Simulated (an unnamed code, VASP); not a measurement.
# GeSe: VASP beside the unnamed code, part 2 of 2

Aim: how closely do two programs agree when they are given the same cell, functional and k mesh? Of the first pair: The structure shown is the start of the unnamed-code relaxation below; VASP solves that cell, so the two are compared at the walk's first step.

VASP 6.6.1 and the unnamed code.

So far: Starting point; the unnamed code: relaxation, PBE with D3(BJ); VASP: single point, PBE with D3(BJ), start cell, pair 1.

## Step 3: VASP: single point, PBE with D3(BJ), start cell, pair 1 (continued)

Level of this step: PBE with D3(BJ); plane waves and PAW (Ge_d, Se) (VASP).

Numbers of over 12 decimals in the logs are rounded to 6 here.

Parts of OUTCAR (step 3):

```text
ion  position               nearest neighbor table
   1  0.123  0.750  0.886-   6 2.60   8 2.62   8 2.62
   2  0.623  0.750  0.614-   5 2.60   7 2.62   7 2.62
   3  0.377  0.250  0.386-   8 2.60   6 2.62   6 2.62
   4  0.877  0.250  0.114-   7 2.60   5 2.62   5 2.62
   5  0.855  0.750  0.502-   2 2.60   4 2.62   4 2.62
   6  0.355  0.750  0.998-   1 2.60   3 2.62   3 2.62
   7  0.645  0.250  0.002-   4 2.60   2 2.62   2 2.62
   8  0.145  0.250  0.498-   3 2.60   1 2.62   1 2.62

  LATTYP: Found a simple orthorhombic cell.
 ALAT       =     3.9023900000
 B/A-ratio  =     1.1427801937
 C/A-ratio  =     2.8265503960

 Subroutine GETGRP returns: Found  8 space group operations
 (whereof  2 operations were pure point group operations)

The static configuration has the point symmetry S_2 .
 The point group associated with its full space group is D_2h.

 Found     75 irreducible k-points:

   k-points           NKPTS =     75   k-points in BZ     NKDIM =     75   number of bands    NBANDS=     49

   dimension x,y,z NGX =    80 NGY =   28 NGZ =   30
   dimension x,y,z NGXF=   160 NGYF=   56 NGZF=   60

   ENCUT  =  410.0 eV  30.13 Ry    5.49 a.u.  18.21  6.44  7.36*2*pi/ulx,y,z

   NELECT =      80.0000    total number of electrons

 k-points in reciprocal lattice and weights: Automatic mesh
   0.00000000  0.00000000  0.00000000       0.004
   0.25000000  0.00000000  0.00000000       0.008
   0.50000000  0.00000000  0.00000000       0.004
   0.00000000  0.12500000  0.00000000       0.008
   0.25000000  0.12500000  0.00000000       0.016
   0.50000000  0.12500000  0.00000000       0.008
   0.00000000  0.25000000  0.00000000       0.008
   0.25000000  0.25000000  0.00000000       0.016
   0.50000000  0.25000000  0.00000000       0.008
[...]
0.25000000  0.50000000  0.50000000       0.008
   0.50000000  0.50000000  0.50000000       0.004

 average (electrostatic) potential at core
       1 -75.3148       2 -75.3148       3 -75.3148       4 -75.3148       5 -54.3007
       6 -54.3007       7 -54.3007       8 -54.3007

 E-fermi :   4.2914

 k-point     1 :       0.0000    0.0000    0.0000
  band No.  band energies     occupation
    ...
     36       2.1615      2.00000
     37       2.5837      2.00000
     38       2.8850      2.00000
     39       3.1221      2.00000
     40       3.7285      2.00000
     41       4.6832      0.00000
     42       6.5468      0.00000
     43       6.6247      0.00000
     44       6.6571      0.00000
     45       6.9388      0.00000
    ...

 k-point     2 :       0.2500    0.0000    0.0000
  band No.  band energies     occupation
    ...
     36       2.0584      2.00000
     37       2.3859      2.00000
     38       2.5053      2.00000
     39       3.2482      2.00000
     40       3.6744      2.00000
     41       5.3535      0.00000
     42       6.3866      0.00000
     43       6.4799      0.00000
     44       6.7120      0.00000
     45       7.0999      0.00000
    ...

 k-point     3 :       0.5000    0.0000    0.0000
  band No.  band energies     occupation
    ...
     36       1.9625      2.00000
     37       2.3005      2.00000
     38       2.3005      2.00000
     39       3.4904      2.00000
     40       3.4904      2.00000
     41       6.2932      0.00000
     42       6.2932      0.00000
     43       6.3540      0.00000
     44       6.3540      0.00000
     45       7.3408      0.00000
    ...

 Edisp (eV)   -2.83543

  Total      -2.03830    -2.13742    -2.06272     0.00000    -0.00000     0.00000
  in kB     -17.01246   -17.83976   -17.21630     0.00000    -0.00000     0.00000
  external pressure =      -17.36 kB  Pullay stress =        0.00 kB

  energy-cutoff  :      410.00
  volume of cell :      191.96
      direct lattice vectors                 reciprocal lattice vectors
    11.030302000  0.000000000  0.000000000     0.090659349  0.000000000  0.000000000
     0.000000000  3.902390000  0.000000000     0.000000000  0.256253219  0.000000000
     0.000000000  0.000000000  4.459574000     0.000000000  0.000000000  0.224236665

 POSITION                                       TOTAL-FORCE (eV/Angst)
 -----------------------------------------------------------------------------------
      1.35850      2.92679      3.95059         0.076228      0.000000     -0.060227
      6.87365      2.92679      2.73877         0.076228      0.000000      0.060227
      4.15666      0.97560      1.72081        -0.076228      0.000000     -0.060227
      9.67181      0.97560      0.50898        -0.076228      0.000000      0.060227
      9.42676      2.92679      2.23880        -0.057187      0.000000     -0.050180
      3.91161      2.92679      4.45056        -0.057187      0.000000      0.050180
      7.11869      0.97560      0.00901         0.057187      0.000000     -0.050180
      1.60354      0.97560      2.22077         0.057187      0.000000      0.050180
 -----------------------------------------------------------------------------------
    total drift:                                0.000003     -0.000066     -0.000833

  FREE ENERGIE OF THE ION-ELECTRON SYSTEM (eV)
  ---------------------------------------------------
  free  energy   TOTEN  =       -36.6978638932 eV

  energy  without entropy=      -36.6978638932  energy(sigma->0) =      -36.69786389

 total charge
# of ion       s       p       d       tot
------------------------------------------
    1        1.316   0.778  10.017  12.111
    2        1.316   0.778  10.017  12.111
    3        1.316   0.778  10.017  12.111
    4        1.316   0.778  10.017  12.111
    5        1.475   2.300   0.031   3.806
    6        1.475   2.300   0.031   3.806
    7        1.475   2.300   0.031   3.806
    8        1.475   2.300   0.031   3.806
--------------------------------------------------
tot         11.163  12.312  40.192  63.667

[... 3 further parts left out ...]
```

The run ends at a pressure of -1.74 GPa, with forces up to 0.097 eV/Å.

## Step 4: Differences

Known differences besides the potentials themselves: the data sets hold 120 valence electrons in the unnamed code (on its PAW soft_1 files) and 80 in VASP; the cutoff is 420 eV in the unnamed code and 410 eV in VASP. Total energies have different zeros and are not compared.

Forces (eV/Å; atoms numbered as in POSCAR):

```tsv
atom	unnamed code x, y, z	VASP x, y, z
Ge1	0.087, 0.000, -0.069	0.076, 0.000, -0.060
Ge2	0.087, 0.000, 0.069	0.076, 0.000, 0.060
Ge3	-0.087, 0.000, -0.069	-0.076, 0.000, -0.060
Ge4	-0.087, 0.000, 0.069	-0.076, 0.000, 0.060
Se5	-0.065, 0.000, -0.060	-0.057, 0.000, -0.050
Se6	-0.065, 0.000, 0.060	-0.057, 0.000, 0.050
Se7	0.065, 0.000, -0.060	0.057, 0.000, -0.050
Se8	0.065, 0.000, 0.060	0.057, 0.000, 0.050
```

The forces differ by 7.9 meV/Å r.m.s., which is 15.6 % of the r.m.s. force of 0.050 eV/Å (both taken over all components).

## Step 5: unnamed code: relaxation, PBE with D3(BJ)

This run makes the geometry at which the two programs are then compared.

The structure compared here is the end of the unnamed-code relaxation.

This is the run of step 2 again, met here at its other cell.

## Step 6: VASP: single point, PBE with D3(BJ), cell relaxed in part, pair 2

The same cell, functional, mesh and smearing now go to VASP, with its own data sets.

INCAR

```
SYSTEM = GeSe
PREC = Accurate
ENCUT = 500
EDIFF = 1E-06
NELM = 120
ISMEAR = 0
SIGMA = 0.02
LREAL = .FALSE.
ALGO = Normal
GGA = PE
IVDW = 12
NBANDS = 49
LORBIT = 11
LWAVE = .FALSE.
LCHARG = .FALSE.
ISIF = 2
LASPH = .TRUE.
GGA_COMPAT = .FALSE.
EFERMI = MIDGAP
KPAR = 2
```

POSCAR

```
GeSe
1.0
   11.0477947263      0.0000000000      0.0000000000
    0.0000000000      3.8817356049      0.0000000000
    0.0000000000      0.0000000000      4.4762045954
Ge Se
4 4
Direct
    0.1242319016      0.7500000000      0.8826516509
    0.6242319016      0.7500000000      0.6173483491
    0.3757680984      0.2500000000      0.3826516509
    0.8757680984      0.2500000000      0.1173483491
    0.8537687415      0.7500000000      0.5016997522
    0.3537687415      0.7500000000      0.9983002478
    0.6462312585      0.2500000000      0.0016997522
    0.1462312585      0.2500000000      0.4983002478
```

KPOINTS

```
Automatic mesh
0
Gamma
4 8 8
0 0 0
```

Potentials, in the order of the species: Ge_d and Se (PBE family, release 64).

Launch:

```bash
$ mpirun -np 2 vasp_std
```

The log of the run:

```text
[... set-up lines as in an earlier step ...]
 entering main loop
       N       E                     dE             d eps       ncg     rms          rms(c)
DAV:   1     0.889180715695E+03    0.88918E+03   -0.35676E+04  9338   0.333E+03
DAV:   2     0.140880206991E+03   -0.74830E+03   -0.71830E+03  7358   0.930E+02
DAV:   3    -0.208148332743E+02   -0.16170E+03   -0.15439E+03  8490   0.223E+02
DAV:   4    -0.338584978270E+02   -0.13044E+02   -0.12846E+02  8861   0.696E+01
[...]
DAV:  11    -0.338703240674E+02   -0.34768E-04   -0.64052E-05  9760   0.578E-02    0.127E-02
DAV:  12    -0.338703197247E+02    0.43427E-05   -0.12338E-05  7650   0.189E-02    0.324E-03
DAV:  13    -0.338703202085E+02   -0.48384E-06   -0.25213E-06  6217   0.889E-03
   1 F= -.36703967E+02 E0= -.36703967E+02  d E =0.000000E+00
```

Hardware: 2 MPI ranks of Intel Xeon 6975P-C (Granite Rapids), shared host.

Parts of OUTCAR (step 6):

```text
 Edisp (eV)   -2.83365

  Total      -1.26709    -1.27538    -1.27907     0.00000     0.00000     0.00000
  in kB     -10.57565   -10.64481   -10.67565     0.00000     0.00000     0.00000
  external pressure =      -10.63 kB  Pullay stress =        0.00 kB

 POSITION                                       TOTAL-FORCE (eV/Angst)
 -----------------------------------------------------------------------------------
      1.37249      2.91130      3.95093        -0.013689      0.000000      0.011742
      6.89639      2.91130      2.76338        -0.013689      0.000000     -0.011742
      4.15141      0.97043      1.71283         0.013689     -0.000000      0.011742
      9.67531      0.97043      0.52528         0.013689     -0.000000     -0.011742
      9.43226      2.91130      2.24571         0.008111     -0.000000      0.010977
      3.90836      2.91130      4.46860         0.008111     -0.000000     -0.010977
      7.13943      0.97043      0.00761        -0.008111      0.000000      0.010977
      1.61553      0.97043      2.23049        -0.008111      0.000000     -0.010977
 -----------------------------------------------------------------------------------
    total drift:                                0.000000      0.000000      0.000000

  FREE ENERGIE OF THE ION-ELECTRON SYSTEM (eV)
  ---------------------------------------------------
  free  energy   TOTEN  =       -36.7039667553 eV

  energy  without entropy=      -36.7039667553  energy(sigma->0) =      -36.70396676

[... 1 part as in an earlier step ...]

[... 2 further parts left out ...]
[key lines of the parts left out:]
E-fermi :   4.3037
```

The run ends at a pressure of -1.06 GPa, with forces up to 0.018 eV/Å.

## Step 7: Side by side

What differs besides the data sets and the points named for the pairs above, as far as they apply: the data sets hold 120 valence electrons in the unnamed code (on its PAW soft_1 files) and 80 in VASP; the cutoff is 420 eV in the unnamed code and 500 eV in VASP; the unnamed code's pressure holds a Pulay correction, VASP's none. Total energies have different zeros and are not compared.

The two programs side by side:

```tsv
quantity	unnamed code	VASP	difference
pressure (GPa)	-1.08	-1.06	-0.01
gap on the k mesh (eV)	0.833	0.826	+0.007
```

The largest component of a force difference here is 14 meV/Å. A gap on the mesh is an upper bound, since the band edges may lie between its points.

## Step 8: What came out

| Item | Value |
| --- | --- |
| r.m.s. force difference (single point, PBE with D3(BJ), start cell, pair 1) | 7.9 meV/Å |
| difference in gap on the k mesh (single point, PBE with D3(BJ), cell relaxed in part, pair 2) | 0.0068 eV |
| r.m.s. force difference (single point, PBE with D3(BJ), cell relaxed in part, pair 2) | 9.2 meV/Å |

What this shows: The r.m.s. force difference is 9.2 meV/Å (single point, PBE with D3(BJ), cell relaxed in part, pair 2), within the 12 meV/Å picked in this series as the mark of a large difference. The data sets hold unlike numbers of valence electrons (120 in the unnamed code and 80 in VASP), so part of the differences may come from the potentials. How closely two codes agree says nothing of how well the functional describes the real material.

[Lines on the potential files, build, host, timing and source positions are cut from VASP's logs without a mark.]

[Logs are printed without paths, hosts, clocks, repeated set-up lines and the standing remarks that a program may print on its own settings, such as how far it seeks lower states.]

[Hosts, paths, dates, database ids (printed as entryN), source tags and the programs' standing remarks are cut or masked in the printed files.]

[VASP runs that did not converge can be left out without a line of their own.]
